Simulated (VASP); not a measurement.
# Lattice vibrations of MnS

Wanted: whether MnS is dynamically stable, and its vibrational spectrum. The start is a computed cell from the Materials Project.

Method: PBEsol, spin-polarised from a ferromagnetic start (one magnetic atom a cell); plane waves and PAW (Mn, S), in the first sound run; inputs show where later runs differ, in VASP 6.6.1.

Report form: the programs' logs are mostly left out.

## (1) Set-up

It takes space group R-3m (No. 166, trigonal). Conventional cell: a = 3.660 Å, b = 3.660 Å, c = 8.913 Å, α = 90.00°, β = 90.00°, γ = 120.00°. Nearest to Mn lie 6 S at 2.58 Å. Nearest to S lie 6 Mn at 2.58 Å. Farther neighbours and most contacts between anions are not listed.

As a file:

```cif
data_structure
_symmetry_space_group_name_H-M 'P 1'
_symmetry_Int_Tables_number 1
_cell_length_a 3.6458
_cell_length_b 3.6458
_cell_length_c 3.6458
_cell_angle_alpha 60.258
_cell_angle_beta 60.258
_cell_angle_gamma 60.258
_cell_volume 34.47
loop_
_atom_site_label
_atom_site_type_symbol
_atom_site_fract_x
_atom_site_fract_y
_atom_site_fract_z
_atom_site_occupancy
Mn1 Mn 0.00000 0.00000 0.00000 1
S2 S 0.50000 0.50000 0.50000 1
```

## (2) Relax the host

The later steps need the crystal at this functional's own lattice; a raised cutoff keeps the stress reliable while the cell changes.

Input file INCAR:

```
SYSTEM = MnS
PREC = Accurate
ENCUT = 360
EDIFF = 1E-06
NELM = 120
ISMEAR = 0
SIGMA = 0.05
LREAL = .FALSE.
ALGO = Normal
GGA = PS
NBANDS = 16
ISPIN = 2
MAGMOM = 4 0
LASPH = .TRUE.
LMAXMIX = 4
LORBIT = 11
LWAVE = .FALSE.
LCHARG = .FALSE.
KPAR = 4
IBRION = 2
NSW = 40
ISIF = 3
EDIFFG = -0.02
POTIM = 0.4
```

Input file POSCAR:

```
MnS
1.0
    1.8299960138      1.0565486912      2.9709202777
   -1.8299960138      1.0565486912      2.9709202777
    0.0000000000     -2.1130973823      2.9709202777
Mn S
1 1
Direct
    0.0000000000      0.0000000000      0.0000000000
    0.5000000000      0.5000000000      0.5000000000
```

Input file KPOINTS:

```
Automatic mesh
0
Gamma
6 6 6
0 0 0
```

Potentials, in the order of the species: Mn and S (PBE family, release 64).

On the command line:

```
mpirun -np 4 vasp_std
```

Run time: 15 s. Hardware: 4 MPI ranks of Intel Xeon 6975P-C (Granite Rapids), shared host; peak memory 0.59 GiB.

The cell holds one magnetic atom, so no antiferromagnetic order fits into it. The k-mesh is coarse for a metal. The PAW data sets were made with PBE, which is usual practice but a small mismatch for other functionals. After so large a change of volume the plane waves of the start cell no longer fit, so the final stress carries a basis-set error. The data set Mn keeps the semicore shell frozen, which is cheaper and a little less accurate. The run keeps the 12 symmetry operations of its start, so it cannot find a distortion of lower symmetry.

Step by step:

| step | energy less that of the first step (eV) | largest force (eV/Å) | pressure (GPa) | volume (Å³) |
| --- | --- | --- | --- | --- |
| 1 | 0.0000 | 0.0000 | -6.62 | 34.47 |
| 2 | -0.0833 | 0.0000 | -1.21 | 31.70 |
| 3 | -0.0847 | 0.0000 | -0.43 | 31.43 |
| 4 | -0.0836 | 0.0000 | 1.00 | 30.89 |
| 5 | -0.0849 | 0.0000 | 0.07 | 31.26 |
| 6 | -0.0849 | 0.0000 | -0.08 | 31.33 |

| conventional cell, symmetrised | before | after | change |
| --- | --- | --- | --- |
| a (Å) | 3.660 | 3.543 | -3.2 % |
| b (Å) | 3.660 | 3.543 | -3.2 % |
| c (Å) | 8.913 | 8.646 | -3.0 % |
| volume (Å³/atom) | 17.23 | 15.66 | -9.1 % |

The relaxed structure:

```
Mn S
1.0
     1.77140    1.02272    2.88197
    -1.77140    1.02272    2.88197
     0.00000   -2.04544    2.88197
Mn S
1 1
Direct
  0.00000 0.00000 0.00000
  0.50000 0.50000 0.50000
```

This step gave:

* electronic cycles: 54
* electrons: 13
* free energy (TOTEN): -14.98 eV
* energy at zero smearing: -14.98 eV
* Fermi energy: 6.609 eV
* pressure: -0.08336 GPa
* moment of the cell, from the last line of the log: 4.435 μB
* metallic: yes

Spin moment in the PAW sphere by atom:

| atom | spin moment in the PAW sphere (μB) |
| --- | --- |
| Mn1 | 4.02 |
| S2 | 0.09 |

The run ended after 6 ionic steps, 0.085 eV below its first step, once forces and stress met EDIFFG = -0.02.

## (3) Relax the host again, on a new basis

The volume changed by more than 5 %, so the plane waves of the start no longer fit; a second relaxation removes that error.

Edit INCAR of step 2 so:

```diff
@@ -20,3 +20,3 @@
 IBRION = 2
-NSW = 40
+NSW = 30
 ISIF = 3
```

Input file POSCAR:

```
MnS
1.0
    1.7714013755      1.0227190610      2.8819653806
   -1.7714013755      1.0227190610      2.8819653806
    0.0000000000     -2.0454381219      2.8819653806
Mn S
1 1
Direct
    0.0000000000      0.0000000000      0.0000000000
    0.5000000000      0.5000000000      0.5000000000
```

Input file KPOINTS:

```
Automatic mesh
0
Gamma
7 7 7
0 0 0
```

On the command line:

```
mpirun -np 4 vasp_std
```

Run time: 18 s. Hardware: 4 MPI ranks; peak memory 0.61 GiB; 70 s of CPU time.

Step by step:

| step | energy less that of the first step (eV) | largest force (eV/Å) | pressure (GPa) | volume (Å³) |
| --- | --- | --- | --- | --- |
| 1 | 0.0000 | 0.0000 | -1.23 | 31.33 |
| 2 | -0.0034 | 0.0000 | -1.31 | 30.89 |
| 3 | -0.0053 | 0.0000 | 2.06 | 29.62 |
| 4 | -0.0077 | 0.0000 | -0.92 | 30.38 |
| 5 | -0.0083 | 0.0000 | 0.42 | 29.99 |
| 6 | -0.0085 | 0.0000 | 0.03 | 30.11 |

| cell as run | before | after | change |
| --- | --- | --- | --- |
| a (Å) | 3.534 | 3.491 | -1.2 % |
| b (Å) | 3.534 | 3.491 | -1.2 % |
| c (Å) | 3.534 | 3.491 | -1.2 % |
| α (°) | 60.16 | 60.03 | -0.2 % |
| β (°) | 60.16 | 60.03 | -0.2 % |
| γ (°) | 60.16 | 60.03 | -0.2 % |
| volume (Å³/atom) | 15.66 | 15.06 | -3.9 % |

The relaxed structure:

```xyz
2
Lattice="1.7465 1.0083 2.8497 -1.7465 1.0083 2.8497 0.0000 -2.0167 2.8497" Properties=species:S:1:pos:R:3 pbc="T T T"
Mn    0.0000    0.0000    0.0000
S     0.0000    0.0000    4.2746
```

Numbers from this step:

```yaml
electronic_cycles: 55
free_energy_toten: -14.97 eV
energy_at_zero_smearing: -14.97 eV
fermi_energy: 7.163 eV
pressure: 0.03464 GPa
moment_of_the_cell_from_the_last_line_of_the_log: 4.114 μB
```

Spin moment in the PAW sphere by atom:

| atom | spin moment in the PAW sphere (μB) |
| --- | --- |
| Mn1 | 3.78 |
| S2 | 0.06 |

The run ended after 6 ionic steps, 0.008 eV below its first step, once forces and stress met EDIFFG = -0.02.

## (4) Tight relaxation

Force constants are second derivatives, so residual forces and stress must first be far smaller than in an ordinary relaxation. Mesh or cutoff differ from the step before, as the input shows, which can move the cell too.

Input file INCAR:

```
SYSTEM = MnS
PREC = Accurate
ENCUT = 350
EDIFF = 1E-08
NELM = 120
ISMEAR = 1
SIGMA = 0.2
LREAL = .FALSE.
ALGO = Fast
GGA = PS
NBANDS = 16
ISPIN = 2
MAGMOM = 4 0
LASPH = .TRUE.
LMAXMIX = 4
LORBIT = 11
LWAVE = .FALSE.
LCHARG = .FALSE.
KPAR = 4
IBRION = 1
NSW = 30
ISIF = 3
EDIFFG = -0.002
POTIM = 0.4
```

Input file POSCAR:

```
MnS
1.0
    1.7464767422      1.0083288173      2.8497446986
   -1.7464767422      1.0083288173      2.8497446986
    0.0000000000     -2.0166576345      2.8497446986
Mn S
1 1
Direct
    0.0000000000      0.0000000000      0.0000000000
    0.5000000000      0.5000000000      0.5000000000
```

Input file KPOINTS:

```
Automatic mesh
0
Gamma
12 12 12
0 0 0
```

On the command line:

```
mpirun -np 4 vasp_std
```

Wall time 37 s (4 MPI ranks); peak memory 0.78 GiB; 2.4 min of CPU time.

The steps of the relaxation:

| step | energy less that of the first step (eV) | largest force (eV/Å) | pressure (GPa) | volume (Å³) |
| --- | --- | --- | --- | --- |
| 1 | 0.0000 | 0.0000 | 0.90 | 30.11 |
| 2 | -0.0011 | 0.0000 | 0.29 | 30.41 |
| 3 | -0.0012 | 0.0000 | -0.05 | 30.55 |
| 4 | -0.0012 | 0.0000 | 0.00 | 30.53 |

| conventional cell, symmetrised | before | after | change |
| --- | --- | --- | --- |
| a (Å) | 4.938 | 4.961 | +0.5 % |
| b (Å) | 4.938 | 4.961 | +0.5 % |
| c (Å) | 4.938 | 4.961 | +0.5 % |
| volume (Å³/atom) | 15.06 | 15.27 | +1.4 % |

The relaxed structure:

```cif
data_structure
_symmetry_space_group_name_H-M 'P 1'
_symmetry_Int_Tables_number 1
_cell_length_a 3.5079
_cell_length_b 3.5079
_cell_length_c 3.5079
_cell_angle_alpha 60.013
_cell_angle_beta 60.013
_cell_angle_gamma 60.013
_cell_volume 30.53
loop_
_atom_site_label
_atom_site_type_symbol
_atom_site_fract_x
_atom_site_fract_y
_atom_site_fract_z
_atom_site_occupancy
Mn1 Mn 0.00000 0.00000 0.00000 1
S2 S 0.50000 0.50000 0.50000 1
```

Numbers from this step:

```yaml
electronic_cycles: 47
fermi_energy: 6.997 eV
pressure: -0.004487 GPa
moment_of_the_cell_from_the_last_line_of_the_log: 4.222 μB
```

Spin moment in the PAW sphere by atom:

| atom | spin moment in the PAW sphere (μB) |
| --- | --- |
| Mn1 | 3.86 |
| S2 | 0.07 |

The run ended after 4 ionic steps, 0.001 eV below its first step, once forces and stress met EDIFFG = -0.002.

## (5) Force constants in the supercell

This step: PBEsol, spin-polarised from a ferromagnetic start; plane waves and PAW (Mn, S) (VASP 6.6.1).

System of this step: MnS. The cell holds 54 atoms: 27 Mn and 27 S. Its edges and angles: a = 10.524 Å, b = 10.524 Å, c = 10.524 Å, α = 60.0°, β = 60.0°, γ = 60.0°. It derives from MnS.

Each independent atom is moved by 0.015 Å both ways; the forces give the force constants out to half the supercell.

Input file INCAR:

```
SYSTEM = MnS
PREC = Accurate
ENCUT = 350
EDIFF = 1E-07
NELM = 120
ISMEAR = 1
SIGMA = 0.2
LREAL = Auto
ALGO = Fast
GGA = PS
NBANDS = 279
ISPIN = 2
MAGMOM = 4 4 4 4 4 4 4 4 4 4 4 4 4 4 4 4 4 4 4 4 4 4 4 4 4 4 4 0 0 0 0 0 0 0 0 0 0 0 0 0 0 0 0 0 0 0 0 0 0 0 0 0 0 0
LASPH = .TRUE.
LMAXMIX = 4
LWAVE = .FALSE.
LCHARG = .FALSE.
KPAR = 4
IBRION = 6
NSW = 1
NFREE = 2
POTIM = 0.015
ISIF = 0
ADDGRID = .TRUE.
```

Input file POSCAR:

```
MnS
1.0
    5.2628190507      3.0384899958      8.5916439879
   -5.2628190507      3.0384899958      8.5916439879
    0.0000000000     -6.0769799910      8.5916439879
Mn S
27 27
Direct
    0.0000000000      0.0000000000      0.0000000000
    0.0000000000      0.0000000000      0.3333333333
    0.0000000000      0.0000000000      0.6666666667
    0.0000000000      0.3333333333      0.0000000000
    0.0000000000      0.3333333333      0.3333333333
    0.0000000000      0.3333333333      0.6666666667
    0.0000000000      0.6666666667      0.0000000000
    0.0000000000      0.6666666667      0.3333333333
    0.0000000000      0.6666666667      0.6666666667
    0.3333333333      0.0000000000      0.0000000000
    0.3333333333      0.0000000000      0.3333333333
    0.3333333333      0.0000000000      0.6666666667
    0.3333333333      0.3333333333      0.0000000000
    0.3333333333      0.3333333333      0.3333333333
    0.3333333333      0.3333333333      0.6666666667
    0.3333333333      0.6666666667      0.0000000000
    0.3333333333      0.6666666667      0.3333333333
    0.3333333333      0.6666666667      0.6666666667
    0.6666666667      0.0000000000      0.0000000000
    0.6666666667      0.0000000000      0.3333333333
    0.6666666667      0.0000000000      0.6666666667
    0.6666666667      0.3333333333      0.0000000000
    0.6666666667      0.3333333333      0.3333333333
    0.6666666667      0.3333333333      0.6666666667
    0.6666666667      0.6666666667      0.0000000000
    0.6666666667      0.6666666667      0.3333333333
    0.6666666667      0.6666666667      0.6666666667
    0.1666666667      0.1666666667      0.1666666667
    0.1666666667      0.1666666667      0.5000000000
    0.1666666667      0.1666666667      0.8333333333
    0.1666666667      0.5000000000      0.1666666667
    0.1666666667      0.5000000000      0.5000000000
    0.1666666667      0.5000000000      0.8333333333
    0.1666666667      0.8333333333      0.1666666667
    0.1666666667      0.8333333333      0.5000000000
    0.1666666667      0.8333333333      0.8333333333
    0.5000000000      0.1666666667      0.1666666667
    0.5000000000      0.1666666667      0.5000000000
    0.5000000000      0.1666666667      0.8333333333
    0.5000000000      0.5000000000      0.1666666667
    0.5000000000      0.5000000000      0.5000000000
    0.5000000000      0.5000000000      0.8333333333
    0.5000000000      0.8333333333      0.1666666667
    0.5000000000      0.8333333333      0.5000000000
    0.5000000000      0.8333333333      0.8333333333
    0.8333333333      0.1666666667      0.1666666667
    0.8333333333      0.1666666667      0.5000000000
    0.8333333333      0.1666666667      0.8333333333
    0.8333333333      0.5000000000      0.1666666667
    0.8333333333      0.5000000000      0.5000000000
    0.8333333333      0.5000000000      0.8333333333
    0.8333333333      0.8333333333      0.1666666667
    0.8333333333      0.8333333333      0.5000000000
    0.8333333333      0.8333333333      0.8333333333
```

Input file KPOINTS:

```
Automatic mesh
0
Gamma
4 4 4
0 0 0
```

On the command line:

```
mpirun -np 4 vasp_std
```

Run time: 2.7 h. Hardware: 4 MPI ranks; peak memory 24 GiB; 11 h of CPU time.

The magnetic state follows from one typed start and may not be the lowest. The last energy, forces, stress and levels in OUTCAR belong to the last displaced cell, not to the cell of POSCAR.

Numbers from this step:

| Quantity | Value |
| --- | --- |
| electrons | 351 |
| lowest frequency | -2.77e-6 cm⁻¹ |
| highest frequency | 310.7 cm⁻¹ |
| dynamically stable | yes |
| zero point energy | 34.72 meV/atom |
| heat capacity 300 | 23.15 J/K/mol of atoms |
| entropy 300 | 30.81 J/K/mol of atoms |

No long-range dipole term. Phonon branches along the path, in cm⁻¹:

| point | branch 1 | branch 2 | branch 3 | branch 4 | branch 5 | branch 6 |
| --- | --- | --- | --- | --- | --- | --- |
| Γ | 0 | 0 | 0 | 260 | 260 | 260 |
| 0.53 of the way | 94 | 94 | 129 | 230 | 230 | 261 |
| L | 149 | 152 | 180 | 186 | 187 | 258 |
| 0.53 of the way | 118 | 128 | 159 | 218 | 258 | 276 |
| B1 | 109 | 114 | 152 | 231 | 291 | 292 |
| jump to B | 109 | 114 | 152 | 231 | 291 | 292 |
| 0.47 of the way | 123 | 125 | 158 | 219 | 257 | 278 |
| Z | 152 | 152 | 176 | 190 | 190 | 261 |
| 0.47 of the way | 93 | 93 | 130 | 229 | 229 | 260 |
| Γ | 0 | 0 | 0 | 260 | 260 | 260 |
| 0.47 of the way | 75 | 118 | 138 | 212 | 247 | 265 |
| X | 114 | 116 | 130 | 253 | 270 | 298 |
| jump to Q | 114 | 116 | 130 | 253 | 270 | 298 |
| 0.47 of the way | 104 | 106 | 113 | 273 | 279 | 307 |
| F | 92 | 99 | 112 | 282 | 282 | 311 |
| 0.53 of the way | 99 | 110 | 113 | 274 | 278 | 307 |
| P1 | 114 | 114 | 132 | 254 | 270 | 298 |
| 0.47 of the way | 125 | 132 | 155 | 221 | 243 | 276 |
| Z | 152 | 152 | 176 | 190 | 190 | 261 |
| jump to L | 149 | 152 | 180 | 186 | 187 | 258 |
| 0.47 of the way | 129 | 135 | 157 | 214 | 235 | 271 |
| P | 114 | 114 | 132 | 254 | 270 | 298 |

The phonon density of states by frequency; read off at these points:

| frequency (cm⁻¹) | phonon density of states (states/cm⁻¹/cell) |
| --- | --- |
| 0.0 | 0 |
| 10.0 | 1.5e-4 |
| 20.0 | 4.7e-4 |
| 30.0 | 0.00122 |
| 40.0 | 0.00220 |
| 50.0 | 0.00329 |
| 60.0 | 0.00507 |
| 70.0 | 0.00743 |
| 80.0 | 0.0103 |
| 90.0 | 0.0180 |
| 100.0 | 0.0307 |
| 110.0 | 0.0452 |
| 113.8 | 0.0537 |
| 120.0 | 0.0424 |
| 130.0 | 0.0343 |
| 140.0 | 0.0340 |
| 148.5 | 0.0382 |
| 150.0 | 0.0382 |
| 160.0 | 0.0211 |
| 170.0 | 0.00428 |
| 180.0 | 1.9e-4 |
| 190.0 | 0.00315 |
| 200.0 | 0.0113 |
| 210.0 | 0.0166 |
| 220.0 | 0.0228 |
| 230.0 | 0.0246 |
| 240.0 | 0.0241 |
| 250.0 | 0.0296 |
| 260.0 | 0.0515 |
| 263.3 | 0.0616 |
| 270.0 | 0.0497 |
| 280.0 | 0.0395 |
| 290.0 | 0.0169 |
| 300.0 | 0.00805 |
| 310.0 | 0.00176 |
| 320.0 | 0 |

Heat capacity at constant volume against temperature:

| temperature (K) | heat capacity at constant volume (J/K/mol of atoms) |
| --- | --- |
| 0 | 0 |
| 25 | 1.03 |
| 50 | 5.71 |
| 75 | 10.5 |
| 100 | 14.3 |
| 125 | 17.0 |
| 150 | 18.9 |
| 200 | 21.2 |
| 225 | 21.9 |
| 250 | 22.4 |
| 275 | 22.8 |
| 300 | 23.1 |
| 325 | 23.4 |
| 350 | 23.6 |
| 375 | 23.8 |
| 400 | 23.9 |
| 425 | 24.0 |
| 450 | 24.1 |
| 475 | 24.2 |
| 525 | 24.3 |
| 550 | 24.4 |
| 575 | 24.4 |
| 600 | 24.5 |
| 625 | 24.5 |
| 650 | 24.5 |
| 675 | 24.6 |
| 700 | 24.6 |
| 725 | 24.6 |
| 750 | 24.6 |
| 775 | 24.7 |
| 800 | 24.7 |
| 850 | 24.7 |
| 875 | 24.7 |
| 900 | 24.7 |
| 925 | 24.7 |
| 950 | 24.8 |
| 975 | 24.8 |
| 1000 | 24.8 |

Table of vibrational entropy by temperature:

| temperature (K) | vibrational entropy (J/K/mol of atoms) |
| --- | --- |
| 0 | 0 |
| 25 | 0.303 |
| 75 | 5.61 |
| 100 | 9.19 |
| 150 | 16.0 |
| 175 | 19.0 |
| 200 | 21.8 |
| 250 | 26.6 |
| 275 | 28.8 |
| 300 | 30.8 |
| 350 | 34.4 |
| 375 | 36.0 |
| 425 | 39.0 |
| 450 | 40.4 |
| 475 | 41.7 |
| 525 | 44.1 |
| 550 | 45.3 |
| 575 | 46.4 |
| 625 | 48.4 |
| 650 | 49.4 |
| 700 | 51.2 |
| 725 | 52.1 |
| 750 | 52.9 |
| 800 | 54.5 |
| 825 | 55.2 |
| 850 | 56.0 |
| 900 | 57.4 |
| 925 | 58.1 |
| 975 | 59.4 |
| 1000 | 60.0 |

## (6) Summary of results

| Property | Result |
| --- | --- |
| highest frequency | 311 cm⁻¹ |
| lowest frequency | -2.8e-6 cm⁻¹ |
| zero point energy | 34.7 meV/atom |
| heat capacity 300 | 23.2 J/K/mol of atoms |
| entropy 300 | 30.8 J/K/mol of atoms |

**Reading.** The spectrum reaches 311 cm⁻¹, and its lowest point lies at 0 cm⁻¹. No mode is imaginary, so the structure is a local minimum as far as this supercell can tell. Frequencies between the wave vectors that fit the supercell are interpolated.

[Lines on the potential files, build, host, timing and source positions are cut from VASP's logs without a mark.]

[Logs are printed without paths, hosts, clocks, repeated set-up lines and the standing remarks that a program may print on its own settings, such as how far it seeks lower states.]

[Hosts, paths, dates, database ids (printed as entryN), source tags and the programs' standing remarks are cut or masked in the printed files.]

[Runs that stopped without an error message from VASP are left out.]
